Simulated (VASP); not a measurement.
# PtS₂: G0W0 on PBE, by k mesh

PtS₂, sheet, 3 atoms in the cell. PBE, GW; PAW potentials S_GW, Pt_GW (PBE set).

| k mesh | Quasiparticle gap on the mesh (eV) | Gap of the starting point on the mesh (eV) | Quasiparticle gap at the zone centre (eV) | Starting gap at the zone centre (eV) | Correction of the gap between the band edges on the mesh (eV) | Time (s) |
|---|---|---|---|---|---|---|
| 3 × 3 × 1 | 3.92 | 2.61 | 5.37 | 3.94 | 1.31 | 28 |
| 9 × 9 × 1 | 2.75 | 1.86 | 4.88 | 3.94 | 0.89 | 193 |
| 12 × 12 × 1 | 2.61 | 1.76 | 4.85 | 3.94 | 0.85 | 386 |

Limits: spin-orbit coupling is left out, which changes the gap somewhat with Pt; the sum over empty states is short: their number is 0.6 times that of the plane waves under the response cutoff; row 1: band edges that lie off the 3 × 3 × 1 mesh are missed; the cell has 9 Å of vacuum and the Coulomb term isn't truncated, so periodic images screen the sheet, and a lone sheet's gap is wider.

## Input of the first row

INCAR.step1:
```
PREC = Accurate
ENCUT = 300
ISMEAR = 0
SIGMA = 0.05
LASPH = T
LREAL = F
GGA = PE
ALGO = Normal
EDIFF = 1E-8
NELM = 150
LWAVE = T
LCHARG = F
```

INCAR.step2, as INCAR.step1 but for:
```
- ALGO = Normal
- NELM = 150
+ ALGO = Exact
+ NELM = 1
+ ISTART = 1
+ NBANDS = 128
+ LOPTICS = T
```

INCAR.step3:
```
PREC = Accurate
ENCUT = 300
ISMEAR = 0
SIGMA = 0.05
LASPH = T
LREAL = F
GGA = PE
ALGO = EVGW0
NBANDS = 128
NBANDSGW = 15
ENCUTGW = 80
NOMEGA = 96
PRECFOCK = Fast
ISTART = 1
LWAVE = F
LCHARG = F
NELMGW = 1
OMEGAMAX = 30
```

KPOINTS:
```
k-points
0
Gamma
  3 3 1
```

POSCAR:
```
PtS2
1.0
    3.5432000000      0.0000000000      0.0000000000
    1.7716000000      3.0685012107      0.0000000000
    0.0000000000      0.0000000000     11.2876151988
S Pt
2 1
Direct
    0.0000000000      0.0000000000      0.3986670276
    0.6666666666      0.6666666666      0.6013329724
    0.3333333333      0.3333333333      0.5000000000
```

Commands (each step's output is kept before the next begins):
```
cat potpaw_PBE.64/S_GW/POTCAR potpaw_PBE.64/Pt_GW/POTCAR > POTCAR
cp INCAR.step1 INCAR
mpirun -np 4 vasp_std > vasp.out
cp INCAR.step2 INCAR
mpirun -np 4 vasp_std > vasp.out
cp INCAR.step3 INCAR
mpirun -np 4 vasp_std > vasp.out
```

Changes of the last row against the first:
```
(all steps)
+ KPAR = 4
(KPOINTS)
-  3 3 1
+  12 12 1
```

VASP 6.6.1 took 28 s on 4 cores (Intel Xeon Platinum 8259CL @ 2.50GHz (Skylake/Cascade Lake)), a shared host.
